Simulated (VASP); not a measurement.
# HgPd (Potarite) (P4/mmm) in VASP: further runs

Aim: see how the results for HgPd (Potarite) move with the level of theory and the settings. Levels: BLYP, LDA, PBEsol. Tasks: single point.

All numbers are computed with VASP 6.6.1; they aren't measurements. Logs are shortened: lines on timing, memory, paths and dates and some standing lists are left out, and cuts for length are marked.

## 1. The crystal as given

The structure is tetragonal, space group P4/mmm (No. 123). Conventional cell: a = 3.026 Å, b = 3.026 Å, c = 3.702 Å, α = 90.00°, β = 90.00°, γ = 90.00°. Hg (site symmetry 4/mmm) is surrounded by 8 Pd at 2.83 Å and 4 Hg at 3.03 Å. Around Pd (site symmetry 4/mmm) lie 8 Hg at 2.83 Å and 4 Pd at 3.03 Å.

## 2. Single point, BLYP

Contents of INCAR:

```
AGGAC = 1.0
AGGAX = 1.0
ALDAC = 0.0
ALDAX = 1.0
ALGO = Normal
EDIFF = 1E-6
ENCUT = 520
GGA = B5
ISIF = 2
ISMEAR = -1
LASPH = T
LCHARG = F
LREAL = F
LWAVE = F
NBANDS = 18
NELM = 100
PREC = Accurate
SIGMA = 0.05
```

Contents of KPOINTS:

```
k-points
0
Gamma
  4 4 4
```

Contents of POSCAR:

```
HgPd
1.0
    3.0260000000      0.0000000000      0.0000000000
    0.0000000000      3.0260000000      0.0000000000
    0.0000000000      0.0000000000      3.7020000000
Hg Pd
1 1
Direct
    0.0000000000      0.0000000000      0.0000000000
    0.5000000000      0.5000000000      0.5000000000
```

Potentials or basis: VASP PAW PBE potentials, release 64 (Hg, Pd).

Run with:

```sh
cat potpaw_PBE.64/Hg/POTCAR potpaw_PBE.64/Pd/POTCAR > POTCAR
mpirun -np 1 vasp_std > vasp.out
```

OUTCAR:

```text
EDIFF = 1E-6
   ENCUT = 520
   GGA = B5
   ISIF = 2
   ISMEAR = -1
   LASPH = T
   LREAL = F
   NELM = 100
   PREC = Accurate

 ion  position               nearest neighbor table
   1  0.000  0.000  0.000-   2 2.83   2 2.83   2 2.83   2 2.83   2 2.83   2 2.83   2 2.83   2 2.83

   2  0.500  0.500  0.500-   1 2.83   1 2.83   1 2.83   1 2.83   1 2.83   1 2.83   1 2.83   1 2.83

  LATTYP: Found a simple tetragonal cell.
 ALAT       =     3.0260000000
 C/A-ratio  =     1.2233972241

  Lattice vectors:

 A1 = (   3.0260000000,   0.0000000000,   0.0000000000)
 A2 = (   0.0000000000,   3.0260000000,   0.0000000000)
 A3 = (   0.0000000000,   0.0000000000,   3.7020000000)

Analysis of symmetry for initial positions (statically):
=====================================================================
 Subroutine PRICEL returns:
 Original cell was already a primitive cell.

 Routine SETGRP: Setting up the symmetry group for a
 simple tetragonal supercell.

 Subroutine GETGRP returns: Found 16 space group operations
 (whereof 16 operations were pure point group operations)
 out of a pool of 16 trial point group operations.

The static configuration has the point symmetry D_4h.

Analysis of symmetry for dynamics (positions and initial velocities):
=====================================================================
 Subroutine PRICEL returns:
 Original cell was already a primitive cell.

 Routine SETGRP: Setting up the symmetry group for a
 simple tetragonal supercell.

 Subroutine GETGRP returns: Found 16 space group operations
 (whereof 16 operations were pure point group operations)
 out of a pool of 16 trial point group operations.

The dynamic configuration has the point symmetry D_4h.

 Subroutine INISYM returns: Found 16 space group operations
 (whereof 16 operations are pure point group operations),
 and found     1 'primitive' translations

----------------------------------------------------------------------------------------

                                     Primitive cell

  volume of cell :      33.8980

  direct lattice vectors                    reciprocal lattice vectors
     3.026000000  0.000000000  0.000000000     0.330469266  0.000000000  0.000000000
     0.000000000  3.026000000  0.000000000     0.000000000  0.330469266  0.000000000
     0.000000000  0.000000000  3.702000000     0.000000000  0.000000000  0.270124257

  length of vectors
     3.026000000  3.026000000  3.702000000     0.330469266  0.330469266  0.270124257

  position of ions in fractional coordinates (direct lattice)
     0.000000000  0.000000000  0.000000000
     0.500000000  0.500000000  0.500000000

  ion indices of the primitive-cell ions
   primitive index   ion index
                 1           1
                 2           2

----------------------------------------------------------------------------------------

 KPOINTS: k-points

Automatic generation of k-mesh.
 Grid dimensions read from file:
 generate k-points for:    4    4    4

 Generating k-lattice:

  Cartesian coordinates                     Fractional coordinates (reciprocal lattice)
     0.082617317  0.000000000  0.000000000     0.250000000  0.000000000  0.000000000
     0.000000000  0.082617317  0.000000000     0.000000000  0.250000000  0.000000000
     0.000000000  0.000000000  0.067531064     0.000000000  0.000000000  0.250000000

  Length of vectors
     0.082617317  0.082617317  0.067531064

  Shift w.r.t. Gamma in fractional coordinates (k-lattice)
     0.000000000  0.000000000  0.000000000

 Subroutine IBZKPT returns following result:
 ===========================================

 Found     18 irreducible k-points:

 Following reciprocal coordinates:
            Coordinates               Weight
  0.000000  0.000000  0.000000      1.000000
  0.250000  0.000000  0.000000      4.000000
  0.500000  0.000000  0.000000      2.000000
  0.250000  0.250000  0.000000      4.000000
  0.500000  0.250000  0.000000      4.000000
  0.500000  0.500000  0.000000      1.000000
[... 10 lines left out ...]
  0.500000  0.250000  0.500000      4.000000
  0.500000  0.500000  0.500000      1.000000
   k-points           NKPTS =     18   k-points in BZ     NKDIM =     18   number of bands    NBANDS=     18
   number of dos      NEDOS =    301   number of ions     NIONS =      2
   total plane-waves  NPLWV =  16128
   dimension x,y,z NGX =    24 NGY =   24 NGZ =   28
   dimension x,y,z NGXF=    48 NGYF=   48 NGZF=   56
   ions per type =               1   1
   NGX,Y,Z   is equivalent  to a cutoff of  13.19, 13.19, 12.57 a.u.
   NGXF,Y,Z  is equivalent  to a cutoff of  26.37, 26.37, 25.15 a.u.
 SYSTEM =  unknown system
   PREC   = accura    normal or accurate (medium, high low for compatibility)
   ISTART =      0    job   : 0-new  1-cont  2-samecut
   ICHARG =      2    charge: 1-file 2-atom 10-const
   ISPIN  =      1    spin polarized calculation?
   LNONCOLLINEAR =      F non collinear calculations
   LSORBIT =      F    spin-orbit coupling
   LASPH  =      T    aspherical Exc in radial PAW
   ENCUT  =  520.0 eV  38.22 Ry    6.18 a.u.   5.63  5.63  6.88*2*pi/ulx,y,z
   NELM   =    100;   NELMIN=  2; NELMDL= -5     # of ELM steps
   EDIFF  = 0.1E-05   stopping-criterion for ELM
   LREAL  =      F    real-space projection
   EDIFFG = 0.1E-04   stopping-criterion for IOM
   NSW    =      0    number of steps for IOM
   IBRION =     -1    ionic relax: 0-MD 1-quasi-New 2-CG
   NFREE  =      0    steps in history (QN), initial steepest desc. (CG)
   ISIF   =      2    stress and relaxation
   ISYM   =      2    0-nonsym 1-usesym 2-fastsym
   POTIM  = 0.5000    time-step for ionic-motion
   TEBEG  =    0.0;   TEEND  =   0.0 temperature during run
   PSTRESS=    0.0 pullay stress
   NELECT =      22.0000    total number of electrons
   NUPDOWN=      -1.0000    fix difference up-down
   EMIN   =  10.00;   EMAX   =-10.00  energy-range for DOS
   EFERMI =   0.00;   METHOD = LEGACY
   ISMEAR =    -1;   SIGMA  =   0.05  broadening in eV -4-tet -1-fermi 0-gaus
   EFERMI_NEDOS =   21; number of points for ismear=-14 and -15
   IALGO  =     38    algorithm
   IMIX   =      4    mixing-type and parameters
     AMIX     =   0.40;   BMIX     =  1.00
     AMIX_MAG =   1.60;   BMIX_MAG =  1.00
  volume/ion in A,a.u.               =      16.95       114.38
  Fermi-wavevector in a.u.,A,eV,Ry     =   1.417395  2.678489 27.334231  2.009009
  Thomas-Fermi vector in A             =   2.538630
   LORBIT       =      0    0 simple, 1 ext, 2 COOP (PROOUT), +10 PAW based schemes
   GGA     = B5    functional components
   LHFCALC =     F    Hartree Fock is set to
   AEXX    =    0.0000 exact exchange contribution
   IVDW    =     0    specifies the selected vdW correction
   LEPSILON=     F    determine dielectric tensor
   LRPA    =     F    only Hartree local field effects (RPA)
 non-spin polarized calculation
  energy-cutoff  :      520.00
  volume of cell :       33.90
 maximum number of plane-waves:       928
 NGX is ok and might be reduce to    24
   NGX = 11   NGY = 11   NGZ = 13

 number of electron      21.9999999 magnetization

 Free energy of the ion-electron system (eV)
  ---------------------------------------------------
  ext. energy  EPLUGINS =         0.00000000
  ---------------------------------------------------
  free energy    TOTEN  =        -3.86404104 eV

  energy without entropy =       -3.84708098  energy(sigma->0) =       -3.85556101

 E-fermi :   7.5442     XC(G=0): -11.9246

 val. band max:        7.5023629203   @ k =   0.5000   0.0000   0.2500
 cond. band min:       7.5633776010   @ k =   0.5000   0.2500   0.2500
 fundamental gap:      0.0610146807
 Fermi energy:         7.5441654712

 k-point     1 :       0.0000    0.0000    0.0000
  band No.  band energies     occupation
      1      -2.1311      2.00000
      2      -1.1222      2.00000
      3      -0.8107      2.00000
      4       0.4338      2.00000
      5       0.4338      2.00000
      6       0.9297      2.00000
[... 10 lines left out ...]
     17      23.4935      0.00000
     18      24.2420      0.00000

 k-point     2 :       0.2500    0.0000    0.0000
  band No.  band energies     occupation
      1      -1.1963      2.00000
      2      -0.4923      2.00000
      3      -0.2238      2.00000
      4       0.1155      2.00000
      5       0.5960      2.00000
      6       0.6311      2.00000
[... 10 lines left out ...]
     17      23.2988      0.00000
     18      23.3233      0.00000

 k-point     3 :       0.5000    0.0000    0.0000
  band No.  band energies     occupation
      1      -0.7489      2.00000
      2      -0.1857      2.00000
      3       0.0259      2.00000
      4       0.3492      2.00000
      5       0.7729      2.00000
      6       2.6798      2.00000
[... 10 lines left out ...]
     17      22.5297      0.00000
     18      23.3952      0.00000

 k-point     4 :       0.2500    0.2500    0.0000
  band No.  band energies     occupation
      1      -0.4227      2.00000
      2      -0.2833      2.00000
      3      -0.0939      2.00000
      4      -0.0117      2.00000
      5       0.2110      2.00000
      6       0.9317      2.00000
[... 10 lines left out ...]
     17      22.1939      0.00000
     18      23.1774      0.00000

 k-point     5 :       0.5000    0.2500    0.0000
  band No.  band energies     occupation
      1      -0.6055      2.00000
      2      -0.3979      2.00000
      3      -0.1784      2.00000
      4      -0.0303      2.00000
      5       0.4274      2.00000
      6       3.4987      2.00000
[... 10 lines left out ...]
     17      19.2788      0.00000
     18      19.2973      0.00000

 k-point     6 :       0.5000    0.5000    0.0000
  band No.  band energies     occupation
      1      -1.2136      2.00000
      2      -0.5991      2.00000
      3      -0.5991      2.00000
      4      -0.3520      2.00000
      5       1.6799      2.00000
      6       3.7098      2.00000
[... 10 lines left out ...]
     17      18.6401      0.00000
     18      19.7876      0.00000

 k-point     7 :       0.0000    0.0000    0.2500
  band No.  band energies     occupation
      1      -1.5663      2.00000
      2      -1.0168      2.00000
      3      -0.2824      2.00000
      4       0.4921      2.00000
      5       0.4921      2.00000
      6       0.9751      2.00000
[... 10 lines left out ...]
     17      23.4919      0.00000
     18      24.2263      0.00000

 k-point     8 :       0.2500    0.0000    0.2500
  band No.  band energies     occupation
      1      -1.0789      2.00000
      2      -0.3661      2.00000
      3      -0.0395      2.00000
      4       0.4397      2.00000
      5       0.6053      2.00000
      6       0.6579      2.00000
[... 10 lines left out ...]
     17      22.8455      0.00000
     18      23.7007      0.00000
[... 103 lines left out ...]
     17      22.0705      0.00000
     18      23.3134      0.00000

 k-point    14 :       0.2500    0.0000    0.5000
  band No.  band energies     occupation
      1      -0.9814      2.00000
      2      -0.3851      2.00000
      3       0.1766      2.00000
      4       0.4483      2.00000
      5       0.5084      2.00000
      6       1.6160      2.00000
[... 10 lines left out ...]
     17      22.9282      0.00000
     18      23.1308      0.00000

 k-point    15 :       0.5000    0.0000    0.5000
  band No.  band energies     occupation
      1      -1.0111      2.00000
      2      -0.9625      2.00000
      3       0.0840      2.00000
      4       0.3379      2.00000
      5       0.8317      2.00000
      6       2.9591      2.00000
[... 10 lines left out ...]
     17      22.1399      0.00000
     18      24.3220      0.00000

 k-point    16 :       0.2500    0.2500    0.5000
  band No.  band energies     occupation
      1      -0.3334      2.00000
      2      -0.0035      2.00000
      3       0.0074      2.00000
      4       0.0127      2.00000
      5       0.4041      2.00000
      6       1.7292      2.00000
[... 10 lines left out ...]
     17      22.9208      0.00000
     18      24.0970      0.00000

 k-point    17 :       0.5000    0.2500    0.5000
  band No.  band energies     occupation
      1      -0.6524      2.00000
      2      -0.3736      2.00000
      3      -0.0158      2.00000
      4       0.1524      2.00000
      5       0.9611      2.00000
      6       3.1336      2.00000
[... 10 lines left out ...]
     17      19.6090      0.00000
     18      19.6986      0.00000

 k-point    18 :       0.5000    0.5000    0.5000
  band No.  band energies     occupation
      1      -0.7815      2.00000
      2      -0.3476      2.00000
      3      -0.3476      2.00000
      4       1.0279      2.00000
      5       1.6851      2.00000
      6       3.1493      2.00000
[... 10 lines left out ...]
     17      15.2891      0.00000
     18      15.2979      0.00000

------------------------ aborting loop because EDIFF is reached ----------------------------------------

  FORCE on cell =-STRESS in cart. coord.  units (eV):
  Direction    XX          YY          ZZ          XY          YZ          ZX
  --------------------------------------------------------------------------------------
  -------------------------------------------------------------------------------------
  Total        4.1334426      4.1334426      4.3556846      0.0000000     -0.0000000      0.0000000
  in kB      195.3656602    195.3656602    205.8698485      0.0000000     -0.0000000      0.0000000
  external PRESSURE =     198.8670563 kB  Pullay stress =       0.0000000 kB

 VOLUME and BASIS-vectors are now :
 -----------------------------------------------------------------------------
  energy-cutoff  :      520.00
  volume of cell :       33.90
      direct lattice vectors                 reciprocal lattice vectors
     3.026000000  0.000000000  0.000000000     0.330469266  0.000000000  0.000000000
     0.000000000  3.026000000  0.000000000     0.000000000  0.330469266  0.000000000
     0.000000000  0.000000000  3.702000000     0.000000000  0.000000000  0.270124257

 POSITION                                       TOTAL-FORCE (eV/Angst)
 -----------------------------------------------------------------------------------
      0.00000      0.00000      0.00000         0.000000      0.000000      0.000000
      1.51300      1.51300      1.85100         0.000000      0.000000      0.000000
 -----------------------------------------------------------------------------------
    total drift:                                0.000000      0.000000     -0.000000

  FREE ENERGIE OF THE ION-ELECTRON SYSTEM (eV)
  ---------------------------------------------------
  free  energy   TOTEN  =        -3.8640410351 eV

  energy  without entropy=       -3.8470809848  energy(sigma->0) =       -3.85556101
```

It took 11 s on 1 thread of Intel Xeon 6975P-C (Granite Rapids), shared host; peak memory 0.14 GiB.

Results:

```yaml
Free_energy: -3.8640 eV
Pressure: 19.9 GPa
Band_gap_on_the_k_mesh: none (metal or under the smearing width)
```

Caveat: the k mesh is coarse (spacing up to 0.52 Å⁻¹), so the values aren't converged; so large a pressure means that the cell lies far from this level's equilibrium, or that cutoff or potentials fall short; the potentials were made for another functional, which shifts forces and pressure.

(Continued in part 2 of 2.)
